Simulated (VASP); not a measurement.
# Li26SeBr26 (a cell with a defect) in VASP: notebook, part 2 of 2

VASP 6.6.1. The steps go on from the part before.

## Step 3: Single point, PBE0, collinear spin

POSCAR

```
Li26SeBr26
1.0
    0.0000000000      8.2633206700      8.2633206700
    8.2633206700      0.0000000000      8.2633206700
    8.2633206700      8.2633206700      0.0000000000
Li Br Se
26 26 1
Direct
   -0.0027009877     -0.0021205494      0.0022182540
    0.0006360522      0.0012399101      0.3299787029
    0.0006475288      0.0012818972      0.6676459756
   -0.0022661695      0.3359253498      0.0017339661
   -0.0110270861      0.3415192558      0.3345188224
   -0.0022822399      0.3359260968      0.6642411812
   -0.0061612250      0.6664900073      0.0055569794
   -0.0061924820      0.6664736399      0.3337020598
    0.0054254802      0.6622899858      0.6659435940
    0.3352475963     -0.0016032663      0.0017615854
    0.3408473790     -0.0104545574      0.3345984519
    0.3352590734     -0.0015646916      0.6641640175
    0.3334975346      0.3341898450     -0.0059333528
    0.3334166645      0.3342482686      0.3378183293
    0.3447636076      0.3452798537      0.6547623308
    0.3318579588      0.6701932797     -0.0012877736
    0.3603542628      0.6528559389      0.3471255552
    0.3602489052      0.6529822190      0.6390944465
    0.6657855929     -0.0055214063      0.0056476580
    0.6657922086     -0.0055460042      0.3337016674
    0.6615659335      0.0061672274      0.6659280998
    0.6694591293      0.3324327642     -0.0011785046
    0.6523622147      0.3609361051      0.3471409195
    0.6523804489      0.3609403967      0.6391099834
    0.6648256428      0.6655503521      0.0105695553
    0.6648163855      0.6655104609      0.6586795599
    0.1665196497      0.1671459880      0.1678103083
    0.1665364624      0.1671563667      0.4981182803
    0.1681745869      0.1688553293      0.8312817062
    0.1661013724      0.4993796551      0.1670676963
    0.1599209678      0.5019212373      0.4982194744
    0.1599194694      0.5019166618      0.8395553846
    0.1649879525      0.8346586616      0.1655082277
    0.1613317826      0.8379743414      0.5001853853
    0.1649953646      0.8346368509      0.8344997089
    0.4987400345      0.1666594201      0.1670954280
    0.5011972068      0.1605246843      0.4982532349
    0.5011890862      0.1605213498      0.8396285260
    0.4993111860      0.4999995189      0.1621529830
    0.4993412792      0.4999677477      0.8381595737
    0.4931766860      0.8406089999      0.1595331941
    0.4931787617      0.8406014735      0.5062933341
    0.5013452541      0.8323202177      0.8329692880
    0.8339371474      0.1656615741      0.1655047804
    0.8373362744      0.1619334624      0.5001727147
    0.8339581394      0.1656375406      0.8344686850
    0.8399785410      0.4938798120      0.1594938607
    0.8399970508      0.4938740574      0.5062460911
    0.8316881963      0.5020030763      0.8329564917
    0.8374193171      0.8380805429      0.1620548438
    0.8323869660      0.8330578260      0.5007434854
    0.8323625768      0.8330626028      0.8334452402
    0.4920312533      0.4926379756      0.5074526786
```

INCAR.step1

```
ALGO = Normal
EDIFF = 1E-5
ENCUT = 520
GGA = PE
ISIF = 2
ISMEAR = -1
ISPIN = 2
LASPH = True
LORBIT = 11
LREAL = Auto
LUSENCCL = False
LWAVE = True
MAGMOM = 0.01 0.01 0.01 0.01 0.01 0.01 0.01 0.01 0.01 0.01 0.01 0.01 0.01 0.01 -0.03 0.01 0.01 0.01 0.01 0.01 0.01 0.01 0.01 0.01 0.01 0.01 0 0 0 0 -0.02 -0.02 0 0 0 0 -0.02 -0.02 0 0 -0.02 -0.02 0 0 0 0 -0.02 -0.02 0 0 0 0 -0.45
NBANDS = 169
NELECT = 268.0
NELM = 150
NUPDOWN = 0.0
PREC = Accurate
SIGMA = 0.01
```

INCAR.step2

```
AEXX = 0.25
ALGO = Normal
EDIFF = 1E-6
ENCUT = 520
GGA = PE
ISIF = 2
ISMEAR = -1
ISPIN = 2
ISTART = 1
LASPH = True
LCHARG = True
LELF = True
LHFCALC = True
LORBIT = 11
LREAL = Auto
LUSENCCL = False
LVHAR = True
LWAVE = False
MAGMOM = 0.01 0.01 0.01 0.01 0.01 0.01 0.01 0.01 0.01 0.01 0.01 0.01 0.01 0.01 -0.03 0.01 0.01 0.01 0.01 0.01 0.01 0.01 0.01 0.01 0.01 0.01 0 0 0 0 -0.02 -0.02 0 0 0 0 -0.02 -0.02 0 0 -0.02 -0.02 0 0 0 0 -0.02 -0.02 0 0 0 0 -0.45
NBANDS = 169
NELECT = 268.0
NELM = 150
NUPDOWN = 0.0
PREC = Accurate
PRECFOCK = Fast
SIGMA = 0.01
```

KPOINTS

```
k-points
0
Gamma
  1 1 1
```

Potentials or basis: VASP PAW PBE potentials, release 64 (Li_sv, Br, Se).

Run with:

```sh
$ cat potpaw_PBE.64/Li_sv/POTCAR potpaw_PBE.64/Br/POTCAR potpaw_PBE.64/Se/POTCAR > POTCAR
$ cp INCAR.step1 INCAR
$ mpirun -np 1 vasp_gam > vasp.out
$ cp INCAR.step2 INCAR
$ mpirun -np 1 vasp_gam > vasp.out
```

It took 9.9 min on 1 × NVIDIA H100 80GB with 1 thread of AMD EPYC 7R13 (Zen 3), shared host; peak memory 2.2 GiB.

Results (log left out):

```
Free energy                                           : -210.8397 eV
Largest force                                         : 0.023 eV/Å
Net moment                                            : 0.00 μB per cell
Valence electrons inside the program's atomic spheres : Li 2.04, 2.05 (each value once); Br 4.96, 4.97 (each value once); Se 4.05
```

Forces in eV/Å, atoms in the order of the input:
```
Li   0.000 -0.001 -0.008
Li   0.003  0.003  0.000
Li  -0.003 -0.002  0.000
Li   0.007  0.000  0.004
Li   0.002 -0.002  0.002
Li   0.000 -0.007  0.004
Li  -0.002  0.000 -0.003
Li   0.000  0.002 -0.003
Li   0.000  0.000  0.001
Li   0.000  0.007  0.004
Li  -0.002  0.002  0.002
Li  -0.008  0.000  0.004
Li   0.000  0.000  0.002
Li   0.000  0.001  0.001
Li   0.000  0.001  0.009
Li  -0.002  0.003  0.000
Li   0.000  0.012  0.005
Li  -0.012  0.001  0.005
Li   0.000 -0.002 -0.003
Li   0.002  0.000 -0.003
Li   0.000  0.001  0.002
Li   0.003 -0.002  0.000
Li   0.012  0.001  0.004
Li   0.000 -0.012  0.005
Li   0.002  0.002  0.002
Li  -0.002 -0.002  0.002
Br   0.000 -0.003 -0.002
Br   0.003  0.000 -0.002
Br   0.001 -0.002 -0.007
Br   0.002 -0.003 -0.003
Br  -0.002 -0.003 -0.014
Br   0.001 -0.001 -0.013
Br   0.001 -0.017  0.003
Br   0.004 -0.002  0.002
Br   0.020  0.000  0.002
Br  -0.002  0.000 -0.001
Br  -0.002  0.000 -0.012
Br   0.000  0.003 -0.011
Br  -0.006 -0.001  0.001
Br  -0.002  0.003  0.000
Br   0.000 -0.021  0.007
Br   0.021  0.000  0.006
Br   0.000 -0.001 -0.001
Br  -0.018  0.000  0.003
Br   0.001  0.001  0.000
Br   0.000  0.020  0.004
Br  -0.022  0.000  0.005
Br  -0.001  0.020  0.004
Br  -0.003  0.001 -0.002
Br  -0.001 -0.001  0.022
Br  -0.001 -0.002 -0.003
Br   0.002  0.000 -0.003
Se   0.000 -0.002 -0.022
```

Caveat: the k points lie up to 0.66 Å⁻¹ apart; the cell carries a net charge on a neutralising background, which shifts energy and pressure; the cell is charged against a uniform background, so pressure and absolute levels hang on convention; the cutoff is under 1.25 times the usual one of these potentials, so pressure, stress and relaxed cells hold a basis-set (Pulay) error; the PAW data sets were made with another functional, which shifts forces and pressure a little; the total moment is fixed, so each spin has its own Fermi level.

## Step 4: Single point, PBE0, collinear spin

POSCAR

```
Li26SeBr26
1.0
    0.0000000000      8.2633206700      8.2633206700
    8.2633206700      0.0000000000      8.2633206700
    8.2633206700      8.2633206700      0.0000000000
Li Br Se
26 26 1
Direct
   -0.0049686305     -0.0043162882      0.0044360775
    0.0010102311      0.0016648186      0.3310124051
    0.0010085587      0.0016663403      0.6659013616
   -0.0057194152      0.3344570199      0.0051862825
   -0.0060724390      0.3398888094      0.3328861120
   -0.0057181938      0.3344567983      0.6656637185
   -0.0067364970      0.6689981466      0.0062014335
   -0.0067334161      0.6689963105      0.3311243001
    0.0017940913      0.6660188877      0.6658874667
    0.3338029756     -0.0050663705      0.0051863240
    0.3392351494     -0.0054191483      0.3328860467
    0.3338020681     -0.0050641861      0.6656649019
    0.3335804038      0.3342352134     -0.0023301386
    0.3335796511      0.3342347388      0.3341006410
    0.3186935093      0.3193454169      0.6807735143
    0.3335672802      0.6691082401     -0.0015435196
    0.3461143837      0.6622145856      0.3379087665
    0.3461154169      0.6622144464      0.6533480396
    0.6683443442     -0.0060843002      0.0062057844
    0.6683432800     -0.0060826813      0.3311228104
    0.6653638942      0.0024508323      0.6658871378
    0.6684533790      0.3342206527     -0.0015421946
    0.6615599738      0.3467724818      0.3379099093
    0.6615605227      0.3467730031      0.6533430067
    0.6665816044      0.6672337609      0.0055385998
    0.6665799848      0.6672338711      0.6602332933
    0.1675756335      0.1682294759      0.1649434099
    0.1675751022      0.1682299150      0.4988390556
    0.1622000044      0.1628531940      0.8372675966
    0.1661116310      0.5001767672      0.1666496005
    0.1714056334      0.4992701777      0.5008509461
    0.1714066737      0.4992702164      0.8280595931
    0.1661714542      0.8313814328      0.1687398092
    0.1633864411      0.8380769242      0.4990622781
    0.1661712877      0.8313814830      0.8332954914
    0.4995237502      0.1667637805      0.1666499862
    0.4986156773      0.1720616902      0.5008506800
    0.4986164143      0.1720620618      0.8280584532
    0.5004044938      0.5010590313      0.1620447670
    0.5004049900      0.5010594524      0.8360772399
    0.4955604102      0.8406572166      0.1594635006
    0.4955593136      0.8406588688      0.5039075597
    0.5006278721      0.8351774040      0.8318917351
    0.8307266990      0.1668258376      0.1687400379
    0.8374219600      0.1640425532      0.4990615974
    0.8307271832      0.1668254851      0.8332954524
    0.8400039600      0.4962146722      0.1594633407
    0.8400043595      0.4962145607      0.5039063374
    0.8345229929      0.5012818320      0.8318918331
    0.8378396044      0.8384920713      0.1616285820
    0.8328163720      0.8334711902      0.4999443702
    0.8328165636      0.8334711944      0.8333566932
    0.5042833868      0.5049394643      0.4951806434
```

INCAR.step1

```
ALGO = Normal ; EDIFF = 1E-5
ENCUT = 520 ; GGA = PE
ISIF = 2 ; ISMEAR = -1
ISPIN = 2 ; LASPH = True
LCHARG = False ; LORBIT = 11
LREAL = Auto ; LUSENCCL = False
LWAVE = True ; MAGMOM = 0.01 0.01 0.01 0.01 0.01 0.01 0.01 0.01 0.01 0.01 0.01 0.01 0.01 0.01 0 0.01 0.01 0.01 0.01 0.01 0.01 0.01 0.01 0.01 0.01 0.01 0 0 0.01 0 -0.01 -0.01 0 0 0 0 -0.01 -0.01 0 0 -0.01 -0.01 0 0 0 0 -0.01 -0.01 0 0 0 0 -0.57
NBANDS = 169 ; NELECT = 268.0
NELM = 150 ; NUPDOWN = 0.0
PREC = Accurate ; SIGMA = 0.01
```

INCAR.step2

```
AEXX = 0.25 ; ALGO = Normal
EDIFF = 1E-7 ; ENCUT = 520
GGA = PE ; ISIF = 2
ISMEAR = -1 ; ISPIN = 2
ISTART = 1 ; LASPH = True
LCHARG = False ; LHFCALC = True
LORBIT = 11 ; LREAL = Auto
LUSENCCL = False ; LWAVE = False
MAGMOM = 0.01 0.01 0.01 0.01 0.01 0.01 0.01 0.01 0.01 0.01 0.01 0.01 0.01 0.01 0 0.01 0.01 0.01 0.01 0.01 0.01 0.01 0.01 0.01 0.01 0.01 0 0 0.01 0 -0.01 -0.01 0 0 0 0 -0.01 -0.01 0 0 -0.01 -0.01 0 0 0 0 -0.01 -0.01 0 0 0 0 -0.57 ; NBANDS = 169
NELECT = 268.0 ; NELM = 150
NUPDOWN = 0.0 ; PREC = Accurate
PRECFOCK = Fast ; SIGMA = 0.01
```

KPOINTS is that of step 3.

Potentials or basis: VASP PAW PBE potentials, release 64 (Li_sv, Br, Se).

Run with:

```sh
$ cat potpaw_PBE.64/Li_sv/POTCAR potpaw_PBE.64/Br/POTCAR potpaw_PBE.64/Se/POTCAR > POTCAR
$ cp INCAR.step1 INCAR
$ mpirun -np 1 vasp_gam > vasp.out
$ cp INCAR.step2 INCAR
$ mpirun -np 1 vasp_gam > vasp.out
```

OUTCAR:

```text
AEXX = 0.25
   EDIFF = 1E-7
   ENCUT = 520
   GGA = PE
   ISIF = 2
   ISMEAR = -1
   ISPIN = 2
   ISTART = 1
   LASPH = True
   LHFCALC = True
   LORBIT = 11
   LREAL = Auto
   NELECT = 268.0
   NELM = 150
   NUPDOWN = 0.0
   PREC = Accurate
   PRECFOCK = Fast

 ion  position               nearest neighbor table
   1  0.995  0.996  0.004-  50 2.60
   2  0.001  0.002  0.331-
   3  0.001  0.002  0.666-
   4  0.994  0.334  0.005-  47 2.61
   5  0.994  0.340  0.333-
   6  0.994  0.334  0.666-  48 2.61
   7  0.993  0.669  0.006-  50 2.69
   8  0.993  0.669  0.331-  50 2.69
   9  0.002  0.666  0.666-
  10  0.334  0.995  0.005-  41 2.61
  11  0.339  0.995  0.333-
  12  0.334  0.995  0.666-  42 2.61
  13  0.334  0.334  0.998-
  14  0.334  0.334  0.334-
  15  0.319  0.319  0.681-  29 2.59
  16  0.334  0.669  0.998-
  17  0.346  0.662  0.338-  53 2.61
[... 17 lines left out ...]
  35  0.166  0.831  0.833-
  36  0.500  0.167  0.167-
  37  0.499  0.172  0.501-
  38  0.499  0.172  0.828-
  39  0.500  0.501  0.162-
  40  0.500  0.501  0.836-
  41  0.496  0.841  0.159-  10 2.61
  42  0.496  0.841  0.504-  12 2.61
  43  0.501  0.835  0.832-
  44  0.831  0.167  0.169-
  45  0.837  0.164  0.499-
  46  0.831  0.167  0.833-
  47  0.840  0.496  0.159-   4 2.61
  48  0.840  0.496  0.504-   6 2.61
  49  0.835  0.501  0.832-
  50  0.838  0.838  0.162-   1 2.60  19 2.69  20 2.69   7 2.69   8 2.69
  51  0.833  0.833  0.500-
  52  0.833  0.833  0.833-
  53  0.504  0.505  0.495-  23 2.61  24 2.61  17 2.61  18 2.61

[... 287 lines left out ...]

 E-fermi :   2.5498     XC(G=0):  -6.6326

 val. band max:        2.1538772544   @ k =   0.0000   0.0000   0.0000
 cond. band min:       5.7808583652   @ k =   0.0000   0.0000   0.0000
 fundamental gap:      3.6269811109
 Fermi energy:         2.5497958895

 spin component 1

 k-point     1 :       0.0000    0.0000    0.0000
  band No.  band energies     occupation
      1     -48.6949      1.00000
      2     -48.6948      1.00000
      3     -48.6946      1.00000
      4     -48.6946      1.00000
      5     -48.6627      1.00000
      6     -48.6626      1.00000
[... 138 lines left out ...]
    145       7.4841      0.00000
    146       7.5361      0.00000
 Fermi energy:         2.5497958895

 spin component 2

 k-point     1 :       0.0000    0.0000    0.0000
  band No.  band energies     occupation
      1     -48.6949      1.00000
      2     -48.6948      1.00000
      3     -48.6946      1.00000
      4     -48.6946      1.00000
      5     -48.6627      1.00000
      6     -48.6626      1.00000
[... 138 lines left out ...]
    145       7.4841      0.00000
    146       7.5361      0.00000
 [bands above 146 left out]

------------------------ aborting loop because EDIFF is reached ----------------------------------------

  FORCE on cell =-STRESS in cart. coord.  units (eV):
  Direction    XX          YY          ZZ          XY          YZ          ZX
  --------------------------------------------------------------------------------------
  -------------------------------------------------------------------------------------
  Total       12.3401559     12.3401559     13.5852917      0.0000000      0.0000000      0.0000000
  in kB       17.5201335     17.5201335     19.2879351      0.0000000      0.0000000      0.0000000
  external PRESSURE =      18.1094007 kB  Pullay stress =       0.0000000 kB

 VOLUME and BASIS-vectors are now :
 -----------------------------------------------------------------------------
  energy-cutoff  :      520.00
  volume of cell :     1128.48
      direct lattice vectors                 reciprocal lattice vectors
     0.000000000  8.263320670  8.263320670    -0.060508362  0.060508362  0.060508362
     8.263320670  0.000000000  8.263320670     0.060508362 -0.060508362  0.060508362
     8.263320670  8.263320670  0.000000000     0.060508362  0.060508362 -0.060508362

 POSITION                                       TOTAL-FORCE (eV/Angst)
 -----------------------------------------------------------------------------------
      8.26431      8.25892     16.44992         0.000000     -0.000000     -0.005773
      2.74902      2.74361      0.02210         0.075140      0.075140     -0.003096
      5.51633      5.51089      0.02210        -0.075140     -0.075140     -0.003096
      2.80658      8.25892     10.97978         0.115108     -0.000000      0.114699
      5.55935     10.96389     11.02175         0.091215     -0.091215     -0.062458
      8.26432     13.71666     10.97979         0.000000     -0.115108      0.114699
[... 45 lines left out ...]
     13.77353     13.76812     13.76907        -0.004446     -0.004446      0.019430
      8.26431      8.25889      8.33953         0.000000     -0.000000     -0.488753
 -----------------------------------------------------------------------------------
    total drift:                               -0.000074      0.000242     -0.008216

  FREE ENERGIE OF THE ION-ELECTRON SYSTEM (eV)
  ---------------------------------------------------
  free  energy   TOTEN  =      -210.0817731384 eV

  energy  without entropy=     -210.0817731384  energy(sigma->0) =     -210.08177314

 total charge

# of ion       s       p       d       tot
------------------------------------------
    1        2.004   0.035   0.000   2.040
    2        2.003   0.033   0.000   2.036
    3        2.003   0.033   0.000   2.036
    4        2.004   0.035   0.000   2.039
    5        2.003   0.033   0.000   2.035
    6        2.004   0.035   0.000   2.039
[... 45 lines left out ...]
   52        1.593   3.367   0.004   4.964
   53        1.429   2.524   0.002   3.955
--------------------------------------------------
tot         94.951  90.916   0.101 185.968

 magnetization (x)

# of ion       s       p       d       tot
------------------------------------------
    1        0.000  -0.000   0.000   0.000
    2        0.000   0.000   0.000   0.000
    3        0.000   0.000   0.000   0.000
    4        0.000   0.000   0.000   0.000
    5        0.000   0.000   0.000   0.000
    6        0.000   0.000   0.000   0.000
[... 45 lines left out ...]
   52        0.000  -0.000   0.000  -0.000
   53        0.000  -0.000   0.000   0.000
--------------------------------------------------
tot          0.000   0.000   0.000   0.000
```

Wall time 17 min (1 × NVIDIA H100 80GB with 1 thread of AMD EPYC 7R13 (Zen 3), shared host); peak memory 2.1 GiB.

What came out:

```yaml
Free_energy: -210.0818 eV
Largest_force: 0.873 eV/Å
Net_moment: 0.00 μB per cell
Valence_electrons_inside_the_program's_atomic_spheres: Li 2.04; Br 4.96, 4.97 (each value once); Se 3.96
```

Forces on the atoms (eV/Å):
```
Li   0.000  0.000 -0.006
Li   0.075  0.075 -0.003
Li  -0.075 -0.075 -0.003
Li   0.115  0.000  0.115
Li   0.091 -0.091 -0.062
Li   0.000 -0.115  0.115
Li  -0.100  0.000 -0.108
Li   0.000  0.100 -0.108
Li  -0.087  0.087  0.058
Li   0.000  0.115  0.115
Li  -0.091  0.091 -0.062
Li  -0.115  0.000  0.115
Li  -0.087 -0.087  0.058
Li   0.087  0.087  0.058
Li   0.000  0.000  0.873
Li  -0.075  0.075 -0.003
Li   0.000  0.661  0.003
Li  -0.661  0.000  0.003
Li   0.000 -0.100 -0.108
Li   0.100  0.000 -0.108
Li   0.087 -0.087  0.058
Li   0.075 -0.075 -0.003
Li   0.661  0.000  0.003
Li   0.000 -0.661  0.003
Li   0.091  0.091 -0.062
Li  -0.091 -0.091 -0.062
Br  -0.003 -0.003 -0.021
Br   0.003  0.003 -0.021
Br   0.000  0.000 -0.091
Br  -0.004  0.004  0.019
Br   0.000 -0.283 -0.239
Br   0.283  0.000 -0.239
Br   0.000 -0.083  0.006
Br   0.151 -0.151 -0.006
Br   0.083  0.000  0.006
Br   0.004 -0.004  0.019
Br  -0.283  0.000 -0.239
Br   0.000  0.283 -0.239
Br  -0.151 -0.151 -0.006
Br   0.151  0.151 -0.006
Br   0.000 -0.221  0.145
Br   0.221  0.000  0.145
Br   0.003 -0.003 -0.021
Br  -0.083  0.000  0.006
Br  -0.151  0.151 -0.006
Br   0.000  0.083  0.006
Br  -0.221  0.000  0.145
Br   0.000  0.221  0.145
Br  -0.003  0.003 -0.021
Br   0.000  0.000  0.086
Br   0.004  0.004  0.019
Br  -0.004 -0.004  0.019
Se   0.000  0.000 -0.489
```

Caveat: the k points lie up to 0.66 Å⁻¹ apart; the cell carries a net charge on a neutralising background, which shifts energy and pressure; the cell is charged against a uniform background, so pressure and absolute levels hang on convention; the cutoff is under 1.25 times the usual one of these potentials, so pressure, stress and relaxed cells hold a basis-set (Pulay) error; the PAW data sets were made with another functional, which shifts forces and pressure a little; the total moment is fixed, so each spin has its own Fermi level.
